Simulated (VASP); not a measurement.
# Na3Ga (Pm-3m) in VASP: a series of runs

The runs below take Na3Ga through single point, with PBEsol.

Everything below comes from runs of VASP 6.6.1. Logs are shortened: lines on timing, memory, paths and dates and some standing lists are left out, and cuts for length are marked.

## Step 1: The cell of the first run

The structure is cubic, space group Pm-3m (No. 221). The conventional cell has a = 4.832 Å, b = 4.832 Å, c = 4.832 Å, α = 90.00°, β = 90.00°, γ = 90.00°. Na (site symmetry 4/mmm) has 8 Na at 3.42 Å and 4 Ga at 3.42 Å within 4.5 Å. Within 4.5 Å of Ga (site symmetry m-3m) lie 12 Na at 3.42 Å.

## Step 2: Single point, PBEsol

INCAR reads:

```
PREC = Accurate ; ENCUT = 500
EDIFF = 1E-6 ; ISMEAR = 1
SIGMA = 0.1 ; LREAL = False
LASPH = True ; NELM = 120
ALGO = Normal ; ISIF = 2
LWAVE = False ; LCHARG = False
GGA = PS ; NBANDS = 25
GGA_COMPAT = False
```

KPOINTS reads:

```
Automatic mesh
0
Gamma
  2 2 2
```

POSCAR reads:

```
Na3Ga
1.0
    4.8319300000      0.0000000000      0.0000000000
    0.0000000000      4.8319300000      0.0000000000
    0.0000000000      0.0000000000      4.8319300000
Na Ga
3 1
Direct
    0.5000000000      0.0000000000      0.5000000000
    0.0000000000      0.5000000000      0.5000000000
    0.5000000000      0.5000000000      0.0000000000
    0.0000000000      0.0000000000      0.0000000000
```

Potentials or basis: VASP PAW PBE potentials, release 64 (Na_pv, Ga_d).

On the command line:

```bash
> cat potpaw_PBE.64/Na_pv/POTCAR potpaw_PBE.64/Ga_d/POTCAR > POTCAR
> mpirun -np 1 vasp_std > vasp.out
```

OUTCAR:

```text
PREC = Accurate
   ENCUT = 500
   EDIFF = 1E-6
   ISMEAR = 1
   LREAL = False
   LASPH = True
   NELM = 120
   ISIF = 2
   GGA = PS

 ion  position               nearest neighbor table
   1  0.500  0.000  0.500-
   2  0.000  0.500  0.500-
   3  0.500  0.500  0.000-
   4  0.000  0.000  0.000-

  LATTYP: Found a simple cubic cell.
 ALAT       =     4.8319300000

  Lattice vectors:

 A1 = (   4.8319300000,   0.0000000000,   0.0000000000)
 A2 = (   0.0000000000,   4.8319300000,   0.0000000000)
 A3 = (   0.0000000000,   0.0000000000,   4.8319300000)

Analysis of symmetry for initial positions (statically):
=====================================================================
 Subroutine PRICEL returns:
 Original cell was already a primitive cell.

 Routine SETGRP: Setting up the symmetry group for a
 simple cubic supercell.

 Subroutine GETGRP returns: Found 48 space group operations
 (whereof 48 operations were pure point group operations)
 out of a pool of 48 trial point group operations.

The static configuration has the point symmetry O_h .

Analysis of symmetry for dynamics (positions and initial velocities):
=====================================================================
 Subroutine PRICEL returns:
 Original cell was already a primitive cell.

 Routine SETGRP: Setting up the symmetry group for a
 simple cubic supercell.

 Subroutine GETGRP returns: Found 48 space group operations
 (whereof 48 operations were pure point group operations)
 out of a pool of 48 trial point group operations.

The dynamic configuration has the point symmetry O_h .

 Subroutine INISYM returns: Found 48 space group operations
 (whereof 48 operations are pure point group operations),
 and found     1 'primitive' translations

----------------------------------------------------------------------------------------

                                     Primitive cell

  volume of cell :     112.8137

  direct lattice vectors                    reciprocal lattice vectors
     4.831930000  0.000000000  0.000000000     0.206956641  0.000000000  0.000000000
[... 63 lines left out ...]
   ISPIN  =      1    spin polarized calculation?
   LNONCOLLINEAR =      F non collinear calculations
   LSORBIT =      F    spin-orbit coupling
   LASPH  =      T    aspherical Exc in radial PAW
   ENCUT  =  500.0 eV  36.75 Ry    6.06 a.u.   8.81  8.81  8.81*2*pi/ulx,y,z
   NELM   =    120;   NELMIN=  2; NELMDL= -5     # of ELM steps
   EDIFF  = 0.1E-05   stopping-criterion for ELM
   LREAL  =      F    real-space projection
   EDIFFG = 0.1E-04   stopping-criterion for IOM
   NSW    =      0    number of steps for IOM
   IBRION =     -1    ionic relax: 0-MD 1-quasi-New 2-CG
   NFREE  =      0    steps in history (QN), initial steepest desc. (CG)
   ISIF   =      2    stress and relaxation
   ISYM   =      2    0-nonsym 1-usesym 2-fastsym
   POTIM  = 0.5000    time-step for ionic-motion
   TEBEG  =    0.0;   TEEND  =   0.0 temperature during run
   PSTRESS=    0.0 pullay stress
   NELECT =      34.0000    total number of electrons
   NUPDOWN=      -1.0000    fix difference up-down
   EMIN   =  10.00;   EMAX   =-10.00  energy-range for DOS
   EFERMI =   0.00;   METHOD = LEGACY
   ISMEAR =     1;   SIGMA  =   0.10  broadening in eV -4-tet -1-fermi 0-gaus
   EFERMI_NEDOS =   21; number of points for ismear=-14 and -15
   IALGO  =     38    algorithm
   IMIX   =      4    mixing-type and parameters
     AMIX     =   0.40;   BMIX     =  1.00
     AMIX_MAG =   1.60;   BMIX_MAG =  1.00
  volume/ion in A,a.u.               =      28.20       190.33
  Fermi-wavevector in a.u.,A,eV,Ry     =   1.097608  2.074178 16.391521  1.204743
  Thomas-Fermi vector in A             =   2.233971
   LORBIT       =      0    0 simple, 1 ext, 2 COOP (PROOUT), +10 PAW based schemes
   GGA     = PS    functional components
   LHFCALC =     F    Hartree Fock is set to
   AEXX    =    0.0000 exact exchange contribution
   IVDW    =     0    specifies the selected vdW correction
   LEPSILON=     F    determine dielectric tensor
   LRPA    =     F    only Hartree local field effects (RPA)
 non-spin polarized calculation
 Methfessel and Paxton  Order N= 1 SIGMA  =   0.10
  energy-cutoff  :      500.00
  volume of cell :      112.81
 maximum number of plane-waves:      2897
 NGX is ok and might be reduce to    36
   NGX = 17   NGY = 17   NGZ = 17

 number of electron      33.9999934 magnetization

 Free energy of the ion-electron system (eV)
  ---------------------------------------------------
  ext. energy  EPLUGINS =         0.00000000
  ---------------------------------------------------
  free energy    TOTEN  =        -7.55299684 eV

  energy without entropy =       -7.55641944  energy(sigma->0) =       -7.55413770

 E-fermi :   1.1764     XC(G=0):  -7.7693

 val. band max:        1.1184443563   @ k =   0.0000   0.0000   0.0000
 cond. band min:       1.8266163706   @ k =   0.0000   0.0000   0.0000
 fundamental gap:      0.7081720143
 Fermi energy:         1.1764049856

 k-point     1 :       0.0000    0.0000    0.0000
  band No.  band energies     occupation
      1     -22.9972      2.00000
      2     -22.9972      2.00000
      3     -22.9972      2.00000
      4     -22.9590      2.00000
      5     -22.9590      2.00000
      6     -22.9590      2.00000
[... 101 lines left out ...]
     24      10.3750      0.00000
     25      10.3750      0.00000

------------------------ aborting loop because EDIFF is reached ----------------------------------------

  FORCE on cell =-STRESS in cart. coord.  units (eV):
  Direction    XX          YY          ZZ          XY          YZ          ZX
  --------------------------------------------------------------------------------------
  -------------------------------------------------------------------------------------
  Total       -0.7297959     -0.7297959     -0.7297959      0.0000000      0.0000000     -0.0000000
  in kB      -10.3645416    -10.3645416    -10.3645416      0.0000000      0.0000000     -0.0000000
  external PRESSURE =     -10.3645416 kB  Pullay stress =       0.0000000 kB

 VOLUME and BASIS-vectors are now :
 -----------------------------------------------------------------------------
  energy-cutoff  :      500.00
  volume of cell :      112.81
      direct lattice vectors                 reciprocal lattice vectors
     4.831930000  0.000000000  0.000000000     0.206956641  0.000000000  0.000000000
     0.000000000  4.831930000  0.000000000     0.000000000  0.206956641  0.000000000
     0.000000000  0.000000000  4.831930000     0.000000000  0.000000000  0.206956641

 POSITION                                       TOTAL-FORCE (eV/Angst)
 -----------------------------------------------------------------------------------
      2.41596      0.00000      2.41596         0.000000      0.000000      0.000000
      0.00000      2.41596      2.41596         0.000000      0.000000      0.000000
      2.41596      2.41596      0.00000         0.000000      0.000000      0.000000
      0.00000      0.00000      0.00000         0.000000      0.000000      0.000000
 -----------------------------------------------------------------------------------
    total drift:                                0.000000      0.000000      0.000000

  FREE ENERGIE OF THE ION-ELECTRON SYSTEM (eV)
  ---------------------------------------------------
  free  energy   TOTEN  =        -7.5529968362 eV

  energy  without entropy=       -7.5564194364  energy(sigma->0) =       -7.55413770
```

OSZICAR:

```text
N       E                     dE             d eps       ncg     rms          rms(c)
DAV:   1     0.268164754633E+03    0.26816E+03   -0.17900E+04   200   0.167E+03
DAV:   2     0.157661513494E+02   -0.25240E+03   -0.24888E+03   216   0.416E+02
DAV:   3    -0.710645505406E+01   -0.22873E+02   -0.22806E+02   235   0.132E+02
DAV:   4    -0.757505400062E+01   -0.46860E+00   -0.46845E+00   254   0.205E+01
DAV:   5    -0.758659937921E+01   -0.11545E-01   -0.11545E-01   254   0.328E+00    0.861E-01
DAV:   6    -0.756017507280E+01    0.26424E-01   -0.59612E-02   255   0.260E+00    0.466E-01
DAV:   7    -0.755376016049E+01    0.64149E-02   -0.13186E-02   223   0.125E+00    0.161E-01
DAV:   8    -0.755300246641E+01    0.75769E-03   -0.18036E-03   247   0.467E-01    0.214E-02
DAV:   9    -0.755299637006E+01    0.60964E-05   -0.90929E-05   246   0.118E-01    0.739E-03
DAV:  10    -0.755299683617E+01   -0.46611E-06   -0.51284E-06   238   0.261E-02
   1 F= -.75529968E+01 E0= -.75541377E+01  d E =0.342260E-02
```

Run time: 16 s. Hardware: 1 thread of Intel Xeon 8259CL, shared host; peak memory 0.2 GiB.

What came out:

| Property | Result |
| --- | --- |
| Free energy | -7.5530 eV |
| Pressure | -1.0 GPa |
| Band gap on the k mesh | zero (bands 17 and 18 overlap by 1.86 eV) |

Caveat: the k points lie up to 0.65 Å⁻¹ apart, too coarse for converged energies and pressures of a metal; the PAW data sets were made with another functional, which shifts forces and pressure a little.

## Step 3: Single point, PBEsol

INCAR reads:

```
PREC = Accurate
ENCUT = 500
EDIFF = 1E-6
ISMEAR = 1
SIGMA = 0.1
LREAL = F
LASPH = T
NELM = 120
ALGO = Normal
ISIF = 2
LWAVE = F
LCHARG = F
GGA = PS
NBANDS = 25
GGA_COMPAT = F
```

KPOINTS reads:

```
Automatic mesh
0
Gamma
  3 3 3
```

POSCAR is that of step 2.

Potentials or basis: VASP PAW PBE potentials, release 64 (Na_pv, Ga_d).

On the command line:

```bash
> cat potpaw_PBE.64/Na_pv/POTCAR potpaw_PBE.64/Ga_d/POTCAR > POTCAR
> mpirun -np 1 vasp_std > vasp.out
```

Wall time 20 s (1 thread of Intel Xeon 8259CL, shared host); peak memory 0.2 GiB.

The run converged. Its results:

- Free energy: -7.6591 eV
- Pressure: -1.3 GPa
- Band gap on the k mesh: zero (bands 17 and 18 overlap by 1.69 eV)

Levels at points of the mesh, in eV from the Fermi level:
| k point | band 13 | band 14 | band 15 | band 16 | band 17 | band 18 | band 19 | band 20 |
| --- | --- | --- | --- | --- | --- | --- | --- | --- |
| (0.00, 0.00, 0.00) | -14.23 | -14.23 | -5.73 | 0.21 | 1.21 | 1.21 | 1.21 | 3.60 |

Caveat: the k points lie up to 0.43 Å⁻¹ apart, too coarse for converged energies and pressures of a metal; the PAW data sets were made with another functional, which shifts forces and pressure a little.

## Step 4: Single point, PBEsol

INCAR reads:

```
SYSTEM = Na3Ga
PREC = Accurate ; ENCUT = 500
EDIFF = 1E-6 ; ISMEAR = 1
SIGMA = 0.1 ; LREAL = .False.
LASPH = .True. ; NELM = 120
ALGO = Normal ; ISIF = 2
LWAVE = .False. ; LCHARG = .True.
GGA = PS ; LELF = .True.
LVHAR = .True. ; NBANDS = 25
GGA_COMPAT = .False.
```

KPOINTS reads:

```
regular mesh
0
Gamma
  4 4 4
  0 0 0
```

POSCAR is that of step 3.

On the command line:

```bash
> cat potpaw_PBE.64/Na_pv/POTCAR potpaw_PBE.64/Ga_d/POTCAR > POTCAR
> mpirun -np 1 vasp_std > vasp.out
```

Wall time 41 s (1 thread of Intel Xeon 8259CL, shared host); peak memory 0.2 GiB.

It converged, with:

* Free energy: -7.3175 eV
* Pressure: -0.6 GPa
* Band gap on the k mesh: zero (bands 17 and 18 overlap by 1.91 eV)

Levels at points of the mesh, in eV from the Fermi level:
```csv
k point,band 14,band 15,band 16,band 17,band 18,band 19,band 20,band 21
"(0.00, 0.00, 0.00)",-14.36,-5.91,0.05,1.03,1.03,1.03,3.41,3.41
"(0.50, 0.00, 0.00)",-14.36,-5.34,-2.25,1.61,1.61,2.52,2.76,4.10
"(0.50, 0.50, 0.00)",-14.36,-4.91,-1.11,-1.11,-0.11,2.07,4.17,5.46
"(0.50, 0.50, 0.50)",-14.36,-4.58,-0.30,-0.30,-0.30,1.07,1.91,1.91
```

Caveat: the PAW data sets were made with another functional, which shifts forces and pressure a little.

## Step 5: Single point, PBEsol

INCAR reads:

```
SYSTEM = Na3Ga
ALGO = Normal ; EDIFF = 1E-6
ENCUT = 500 ; GGA = PS
GGA_COMPAT = .FALSE. ; ISIF = 2
ISMEAR = 1 ; LASPH = .TRUE.
LCHARG = .FALSE. ; LREAL = .FALSE.
LWAVE = .FALSE. ; NBANDS = 25
NELM = 120 ; PREC = Accurate
SIGMA = 0.1
```

KPOINTS reads:

```
k-points
0
G
  5 5 5
  0 0 0
```

POSCAR is that of step 4.

Potentials or basis: VASP PAW PBE potentials, release 64 (Na_pv, Ga_d).

On the command line:

```bash
> cat potpaw_PBE.64/Na_pv/POTCAR potpaw_PBE.64/Ga_d/POTCAR > POTCAR
> mpirun -np 1 vasp_std > vasp.out
```

OUTCAR:

```text
SYSTEM = Na3Ga
   EDIFF = 1E-6
   ENCUT = 500
   GGA = PS
   ISIF = 2
   ISMEAR = 1
   LASPH = .TRUE.
   LREAL = .FALSE.
   NELM = 120
   PREC = Accurate

 ion  position               nearest neighbor table
   1  0.500  0.000  0.500-
   2  0.000  0.500  0.500-
   3  0.500  0.500  0.000-
   4  0.000  0.000  0.000-

[... 460 lines left out ...]
------------------------ aborting loop because EDIFF is reached ----------------------------------------

  FORCE on cell =-STRESS in cart. coord.  units (eV):
  Direction    XX          YY          ZZ          XY          YZ          ZX
  --------------------------------------------------------------------------------------
  -------------------------------------------------------------------------------------
  Total       -0.3001363     -0.3001363     -0.3001363      0.0000000      0.0000000     -0.0000000
  in kB       -4.2625281     -4.2625281     -4.2625281      0.0000000      0.0000000     -0.0000000
  external PRESSURE =      -4.2625281 kB  Pullay stress =       0.0000000 kB

 VOLUME and BASIS-vectors are now :
 -----------------------------------------------------------------------------
  energy-cutoff  :      500.00
  volume of cell :      112.81
      direct lattice vectors                 reciprocal lattice vectors
     4.831930000  0.000000000  0.000000000     0.206956641  0.000000000  0.000000000
     0.000000000  4.831930000  0.000000000     0.000000000  0.206956641  0.000000000
     0.000000000  0.000000000  4.831930000     0.000000000  0.000000000  0.206956641

 POSITION                                       TOTAL-FORCE (eV/Angst)
 -----------------------------------------------------------------------------------
      2.41596      0.00000      2.41596         0.000000      0.000000      0.000000
      0.00000      2.41596      2.41596         0.000000      0.000000      0.000000
      2.41596      2.41596      0.00000         0.000000      0.000000      0.000000
      0.00000      0.00000      0.00000         0.000000      0.000000      0.000000
 -----------------------------------------------------------------------------------
    total drift:                                0.000000      0.000000      0.000000

  FREE ENERGIE OF THE ION-ELECTRON SYSTEM (eV)
  ---------------------------------------------------
  free  energy   TOTEN  =        -7.2671975760 eV

  energy  without entropy=       -7.2676231515  energy(sigma->0) =       -7.26733943
```

OSZICAR:

```text
N       E                     dE             d eps       ncg     rms          rms(c)
DAV:   1     0.262857440921E+03    0.26286E+03   -0.17880E+04   524   0.163E+03
DAV:   2     0.141295599782E+02   -0.24873E+03   -0.24370E+03   516   0.405E+02
DAV:   3    -0.696024179131E+01   -0.21090E+02   -0.21018E+02   604   0.128E+02
DAV:   4    -0.739333404638E+01   -0.43309E+00   -0.43281E+00   570   0.195E+01
DAV:   5    -0.740435808258E+01   -0.11024E-01   -0.11023E-01   654   0.322E+00    0.117E+00
DAV:   6    -0.729931999797E+01    0.10504E+00   -0.72159E-02   588   0.263E+00    0.605E-01
DAV:   7    -0.726735623880E+01    0.31964E-01   -0.64714E-02   629   0.180E+00    0.186E-01
DAV:   8    -0.726731446384E+01    0.41775E-04   -0.84908E-03   563   0.769E-01    0.613E-02
DAV:   9    -0.726720071191E+01    0.11375E-03   -0.60390E-04   622   0.217E-01    0.119E-02
DAV:  10    -0.726719699070E+01    0.37212E-05   -0.39927E-05   634   0.617E-02    0.481E-03
DAV:  11    -0.726719757597E+01   -0.58528E-06   -0.20876E-06   476   0.153E-02
   1 F= -.72671976E+01 E0= -.72673394E+01  d E =0.425576E-03
```

Run time: 31 s. Hardware: 1 thread of Intel Xeon 8259CL, shared host; peak memory 0.2 GiB.

What came out:

- Free energy: -7.2672 eV
- Pressure: -0.4 GPa
- Band gap on the k mesh: zero (bands 17 and 18 overlap by 1.85 eV)

Caveat: the PAW data sets were made with another functional, which shifts forces and pressure a little.

## Step 6: Single point, PBEsol

INCAR reads:

```
PREC = Accurate
ENCUT = 500
EDIFF = 1E-6
ISMEAR = 1
SIGMA = 0.1
LREAL = False
LASPH = True
NELM = 120
ALGO = Normal
ISIF = 2
LWAVE = False
LCHARG = False
GGA = PS
NBANDS = 25
GGA_COMPAT = False
```

KPOINTS reads:

```
regular mesh
0
Gamma
  6 6 6
```

POSCAR is that of step 5.

Potentials or basis: VASP PAW PBE potentials, release 64 (Na_pv, Ga_d).

On the command line:

```bash
> cat potpaw_PBE.64/Na_pv/POTCAR potpaw_PBE.64/Ga_d/POTCAR > POTCAR
> mpirun -np 1 vasp_std > vasp.out
```

Run time: 61 s. Hardware: 1 thread of Intel Xeon 8259CL, shared host; peak memory 0.22 GiB.

Results (log left out):

```yaml
Free_energy: -7.2812 eV
Pressure: -0.6 GPa
Band_gap_on_the_k_mesh: zero (bands 17 and 18 overlap by 1.91 eV)
```

Levels at points of the mesh, in eV from the Fermi level:
```tsv
k point	band 15	band 16	band 17	band 18	band 19	band 20
(0.00, 0.00, 0.00)	-6.22	-0.24	0.72	0.72	0.72	3.10
(0.50, 0.00, 0.00)	-5.66	-2.55	1.30	1.30	2.22	2.46
(0.50, 0.50, 0.00)	-5.23	-1.41	-1.41	-0.40	1.76	3.86
(0.50, 0.50, 0.50)	-4.90	-0.61	-0.61	-0.61	0.79	1.61
```

Caveat: the PAW data sets were made with another functional, which shifts forces and pressure a little.

## Step 7: Overview

```tsv
k mesh	gap on the mesh (eV)	pressure (GPa)
2 × 2 × 2	none	-1.0
3 × 3 × 3	none	-1.3
4 × 4 × 4	none	-0.6
5 × 5 × 5	none	-0.4
6 × 6 × 6	none	-0.6
```

Alike in all rows: task single point; level PBEsol; potentials or basis VASP PAW PBE potentials, release 64 (Na_pv, Ga_d); no spin polarisation; cell as given; cutoff (eV) 500; smearing methfessel-paxton 0.1 eV.

Caveats: some runs use coarse meshes; the PAW data sets were made with another functional, which shifts forces and pressure a little.

Absolute energies hang on the potentials; compare differences alone.

The gap in the log of VASP goes by the Fermi energy; the results here count the filled bands.